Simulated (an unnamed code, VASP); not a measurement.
**Sr3SnO in two plane-wave programs**

One calculation is typed for both programs; each brings its own data sets and cutoff. How far apart do they land? The cell is taken from a series of VASP runs on this material, whose earlier steps may have relaxed, scaled or displaced it; both programs get it as it stands.

Method: plane waves, with VASP 6.6.1 beside it; relaxation of cell and atoms at LDA, in the unnamed code.

## (1) The structure

It takes space group Pm-3m (No. 221, cubic). Conventional cell: a = 5.033 Å, b = 5.033 Å, c = 5.033 Å, α = 90.00°, β = 90.00°, γ = 90.00°. Nearest to Sn lie 12 Sr at 3.56 Å. Nearest to Sr lie 2 O at 2.52 Å. Nearest to O lie 6 Sr at 2.52 Å. Farther neighbours and most contacts between anions are not listed.

As a file:

```cif
data_structure
_symmetry_space_group_name_H-M 'Pm-3m'
_symmetry_Int_Tables_number 221
_cell_length_a 5.0335
_cell_length_b 5.0335
_cell_length_c 5.0335
_cell_angle_alpha 90.000
_cell_angle_beta 90.000
_cell_angle_gamma 90.000
_cell_volume 127.53
loop_
_atom_site_label
_atom_site_type_symbol
_atom_site_symmetry_multiplicity
_atom_site_Wyckoff_symbol
_atom_site_fract_x
_atom_site_fract_y
_atom_site_fract_z
_atom_site_occupancy
Sn1 Sn 1 a 0.00000 0.00000 0.00000 1
Sr1 Sr 3 c 0.50000 0.50000 0.00000 1
O1 O 1 b 0.50000 0.50000 0.50000 1
```

## (2) VASP: relaxation of cell and atoms, LDA

The relaxed volume is the usual yardstick between codes: its relative difference is about their pressure difference at one cell divided by the bulk modulus.

Lines of VASP's logs that name or quote its potential files are left out.

Contents of INCAR:

```
SYSTEM = Sr3SnO
PREC = Accurate
ENCUT = 520
EDIFF = 1E-06
NELM = 100
ISMEAR = 1
SIGMA = 0.15
LREAL = .FALSE.
ALGO = Normal
GGA = CA
NBANDS = 31
LORBIT = 11
LWAVE = .FALSE.
LCHARG = .FALSE.
KPAR = 8
IBRION = 2
NSW = 50
ISIF = 3
EDIFFG = -0.006
```

Contents of POSCAR:

```
Sr3SnO
1.0
    5.0334964805      0.0000000000      0.0000000000
    0.0000000000      5.0334964805      0.0000000000
    0.0000000000      0.0000000000      5.0334964805
Sn Sr O
1 3 1
Direct
    0.0000000000      0.0000000000      0.0000000000
    0.5000000000      0.5000000000      0.0000000000
    0.0000000000      0.5000000000      0.5000000000
    0.5000000000      0.0000000000      0.5000000000
    0.5000000000      0.5000000000      0.5000000000
```

Contents of KPOINTS:

```
Automatic mesh
0
Gamma
6 6 6
0 0 0
```

Potentials, in the order of the species: Sn_d, Sr_sv and O (LDA family, release 64).

Command:

```console
mpirun -np 8 vasp_std
```

Numbers of over 12 decimals in the logs are rounded to 6 here.

Log:

```text
[banner, memory and clock lines left out]
running    8 mpi-ranks, on    1 nodes
 distrk:  each k-point on    1 cores,    8 groups
 distr:  one band on    1 cores,    1 groups

 POSCAR found type information on POSCAR SnSrO
 POSCAR found :  3 types and       5 ions
|                                                                             |
|           W    W    AA    RRRRR   N    N  II  N    N   GGGG   !!!           |
|           W    W   A  A   R    R  NN   N  II  NN   N  G    G  !!!           |
|           W    W  A    A  R    R  N N  N  II  N N  N  G       !!!           |
|           W WW W  AAAAAA  RRRRR   N  N N  II  N  N N  G  GGG   !            |
|           WW  WW  A    A  R   R   N   NN  II  N   NN  G    G                |
|           W    W  A    A  R    R  N    N  II  N    N   GGGG   !!!           |
|                                                                             |
|     For optimal performance we recommend to set                             |
|       NCORE = 2 up to number-of-cores-per-socket                            |
|     NCORE specifies how many cores store one orbital (NPAR=cpu/NCORE).      |
|     This setting can greatly improve the performance of VASP for DFT.       |
|     The default, NCORE=1 might be grossly inefficient on modern             |
|     multi-core architectures or massively parallel machines. Do your        |
|     Unfortunately you need to use the default for GW and RPA                |
|     calculations (for HF NCORE is supported but not extensively tested      |
|     yet).                                                                   |
|                                                                             |

 LDA part: xc-table for (Slater(with rela. corr.)+CA(PZ))
 , standard interpolation
 POSCAR, INCAR and KPOINTS ok, starting setup
 FFT: planning ... GRIDC
 FFT: planning ... GRID_SOFT
 FFT: planning ... GRID
 WAVECAR not read
 entering main loop
       N       E                     dE             d eps       ncg     rms          rms(c)
DAV:   1     0.492407824960E+03    0.49241E+03   -0.23981E+04  1240   0.176E+03
DAV:   2     0.394649717024E+02   -0.45294E+03   -0.43648E+03  1293   0.479E+02
DAV:   3    -0.227534327842E+02   -0.62218E+02   -0.60963E+02  1787   0.154E+02
DAV:   4    -0.267262090125E+02   -0.39728E+01   -0.39483E+01  1729   0.333E+01
DAV:   5    -0.269895163183E+02   -0.26331E+00   -0.26309E+00  2118   0.771E+00    0.308E+01
DAV:   6    -0.242799064834E+02    0.27096E+01   -0.16224E+01  1490   0.140E+01    0.272E+01
DAV:   7    -0.241622192334E+02    0.11769E+00   -0.16241E+00  1718   0.563E+00    0.139E+01
DAV:   8    -0.241016790921E+02    0.60540E-01   -0.23230E-01  1814   0.294E+00    0.117E+00
DAV:   9    -0.241005607322E+02    0.11184E-02   -0.39531E-02  1937   0.748E-01    0.310E-01
DAV:  10    -0.241009436035E+02   -0.38287E-03   -0.70033E-03  1476   0.416E-01    0.178E-01
DAV:  11    -0.241008150035E+02    0.12860E-03   -0.11252E-03  1553   0.134E-01    0.359E-02
DAV:  12    -0.241008222526E+02   -0.72491E-05   -0.13220E-04  1750   0.528E-02    0.141E-02
DAV:  13    -0.241008200849E+02    0.21677E-05   -0.14146E-05  1475   0.148E-02    0.752E-03
DAV:  14    -0.241008201274E+02   -0.42478E-07   -0.15401E-06  1179   0.601E-03
   1 F= -.24100820E+02 E0= -.24100976E+02  d E =-.241008E+02
 curvature:   0.00 expect dE= 0.000E+00 dE for cont linesearch  0.000E+00
 trial: gam= 0.00000 g(F)=  0.000E+00 g(S)=  0.150E-05 ort = 0.000E+00 (trialstep = 0.100E+01)
 search vector abs. value=  0.150E-05
 reached required accuracy - stopping structural energy minimisation
```

Hardware: 8 MPI ranks of Intel Xeon Platinum 8259CL at 2.50GHz (Skylake/Cascade Lake), shared host.

OUTCAR, selected parts (step 2):

```text
ion  position               nearest neighbor table
   1  0.000  0.000  0.000-   2 3.56   3 3.56   4 3.56   3 3.56   4 3.56   2 3.56   3 3.56   3 3.56
                             2 3.56   4 3.56   4 3.56   2 3.56
   2  0.500  0.500  0.000-   5 2.52   5 2.52   4 3.56   1 3.56   3 3.56   4 3.56   3 3.56   1 3.56
                             4 3.56   4 3.56   1 3.56   3 3.56   3 3.56   1 3.56
   3  0.000  0.500  0.500-   5 2.52   5 2.52   4 3.56   1 3.56   1 3.56   2 3.56   1 3.56   4 3.56
                             1 3.56   2 3.56   4 3.56   2 3.56   2 3.56   4 3.56
   4  0.500  0.000  0.500-   5 2.52   5 2.52   3 3.56   1 3.56   1 3.56   2 3.56   2 3.56   3 3.56
                             2 3.56   2 3.56   1 3.56   3 3.56   1 3.56   3 3.56
   5  0.500  0.500  0.500-   2 2.52   3 2.52   4 2.52   2 2.52   4 2.52   3 2.52

  LATTYP: Found a simple cubic cell.
 ALAT       =     5.0334964805

 Subroutine GETGRP returns: Found 48 space group operations
 (whereof 48 operations were pure point group operations)

The static configuration has the point symmetry O_h .

 Found     20 irreducible k-points:

   k-points           NKPTS =     20   k-points in BZ     NKDIM =     20   number of bands    NBANDS=     31

   dimension x,y,z NGX =    40 NGY =   40 NGZ =   40
   dimension x,y,z NGXF=    80 NGYF=   80 NGZF=   80

   ENCUT  =  520.0 eV  38.22 Ry    6.18 a.u.   9.36  9.36  9.36*2*pi/ulx,y,z

   NELECT =      50.0000    total number of electrons

 k-points in reciprocal lattice and weights: Automatic mesh
   0.00000000  0.00000000  0.00000000       0.005
   0.16666667  0.00000000  0.00000000       0.028
   0.33333333  0.00000000  0.00000000       0.028
   0.50000000  0.00000000  0.00000000       0.014
   0.16666667  0.16666667  0.00000000       0.056
   0.33333333  0.16666667  0.00000000       0.111
   0.50000000  0.16666667  0.00000000       0.056
   0.33333333  0.33333333  0.00000000       0.056
   0.50000000  0.33333333  0.00000000       0.056
[...]
0.50000000  0.50000000  0.33333333       0.028
   0.50000000  0.50000000  0.50000000       0.005

 average (electrostatic) potential at core
       1-101.2059       2 -36.7496       3 -36.7496       4 -36.7496       5 -72.1836

 E-fermi :   4.4632

 k-point     1 :       0.0000    0.0000    0.0000
  band No.  band energies     occupation
    ...
     20       0.9481      2.00000
     21       0.9481      2.00000
     22       0.9481      2.00000
     23       4.2881      2.06984
     24       4.2881      2.06984
     25       4.7130     -0.04018
     26       4.7130     -0.04018
     27       4.7130     -0.04018
     28       4.9497     -0.00004
     29       4.9497     -0.00004
    ...

 k-point     2 :       0.1667    0.0000    0.0000
  band No.  band energies     occupation
    ...
     21       0.9092      2.00000
     22       0.9092      2.00000
     23       3.2013      2.00000
     24       4.1955      2.03003
     25       4.1955      2.03003
     26       4.5355      0.27982
     27       5.0472     -0.00000
     28       5.1724     -0.00000
     29       5.6843     -0.00000
     30       5.6843     -0.00000
    ...

 k-point     3 :       0.3333    0.0000    0.0000
  band No.  band energies     occupation
    ...
     21       0.8367      2.00000
     22       0.8367      2.00000
     23       2.0315      2.00000
     24       3.7965      2.00000
     25       3.7965      2.00000
     26       5.1839     -0.00000
     27       5.2894     -0.00000
     28       5.9187     -0.00000
     29       6.7493     -0.00000
     30       6.7493     -0.00000
    ...

  Total        0.0072042      0.0072042      0.0072042     -0.0000000     -0.0000000      0.0000000
  in kB        0.0905086      0.0905086      0.0905086     -0.0000000     -0.0000000      0.0000000
  external PRESSURE =       0.0905086 kB  Pullay stress =       0.0000000 kB

  energy-cutoff  :      520.00
  volume of cell :      127.53
      direct lattice vectors                 reciprocal lattice vectors
     5.033496481  0.000000000  0.000000000     0.198669057  0.000000000  0.000000000
     0.000000000  5.033496481  0.000000000     0.000000000  0.198669057  0.000000000
     0.000000000  0.000000000  5.033496481     0.000000000  0.000000000  0.198669057

 POSITION                                       TOTAL-FORCE (eV/Angst)
 -----------------------------------------------------------------------------------
      0.00000      0.00000      0.00000         0.000000      0.000000      0.000000
      2.51675      2.51675      0.00000         0.000000      0.000000      0.000000
      0.00000      2.51675      2.51675         0.000000      0.000000      0.000000
      2.51675      0.00000      2.51675         0.000000      0.000000      0.000000
      2.51675      2.51675      2.51675         0.000000      0.000000      0.000000
 -----------------------------------------------------------------------------------
    total drift:                                0.000000      0.000000     -0.000000

  FREE ENERGIE OF THE ION-ELECTRON SYSTEM (eV)
  ---------------------------------------------------
  free  energy   TOTEN  =       -24.1008201274 eV

  energy  without entropy=      -24.1012887177  energy(sigma->0) =      -24.10097632

 reached required accuracy - stopping structural energy minimisation

 total charge
# of ion       s       p       d       tot
------------------------------------------
    1        1.138   1.328   9.912  12.378
    2        2.030   5.774   0.266   8.070
    3        2.030   5.774   0.266   8.070
    4        2.030   5.774   0.266   8.070
    5        1.544   3.420   0.000   4.964
--------------------------------------------------
tot          8.773  22.069  10.709  41.551

[... 3 further parts left out ...]
```

CONTCAR:

```
Sr3SnO
   1.00000000000000
     5.0334964805000002    0.0000000000000000    0.0000000000000000
     0.0000000000000000    5.0334964805000002    0.0000000000000000
     0.0000000000000000    0.0000000000000000    5.0334964805000002
  Sn              Sr              O
     1     3     1
Direct
     0.0000000000000000    0.0000000000000000    0.0000000000000000
     0.5000000000000000    0.5000000000000000    0.0000000000000000
     0.0000000000000000    0.5000000000000000    0.5000000000000000
     0.5000000000000000    0.0000000000000000    0.5000000000000000
     0.5000000000000000    0.5000000000000000    0.5000000000000000
```

The k-mesh is coarse for a metal.

(Part 1 of 2 ends here.)

[Lines on the potential files, build, host, timing and source positions are cut from VASP's logs without a mark.]

[Logs are printed without paths, hosts, clocks, repeated set-up lines and the standing remarks that a program may print on its own settings, such as how far it seeks lower states.]

[Hosts, paths, dates, database ids (printed as entryN), source tags and the programs' standing remarks are cut or masked in the printed files.]
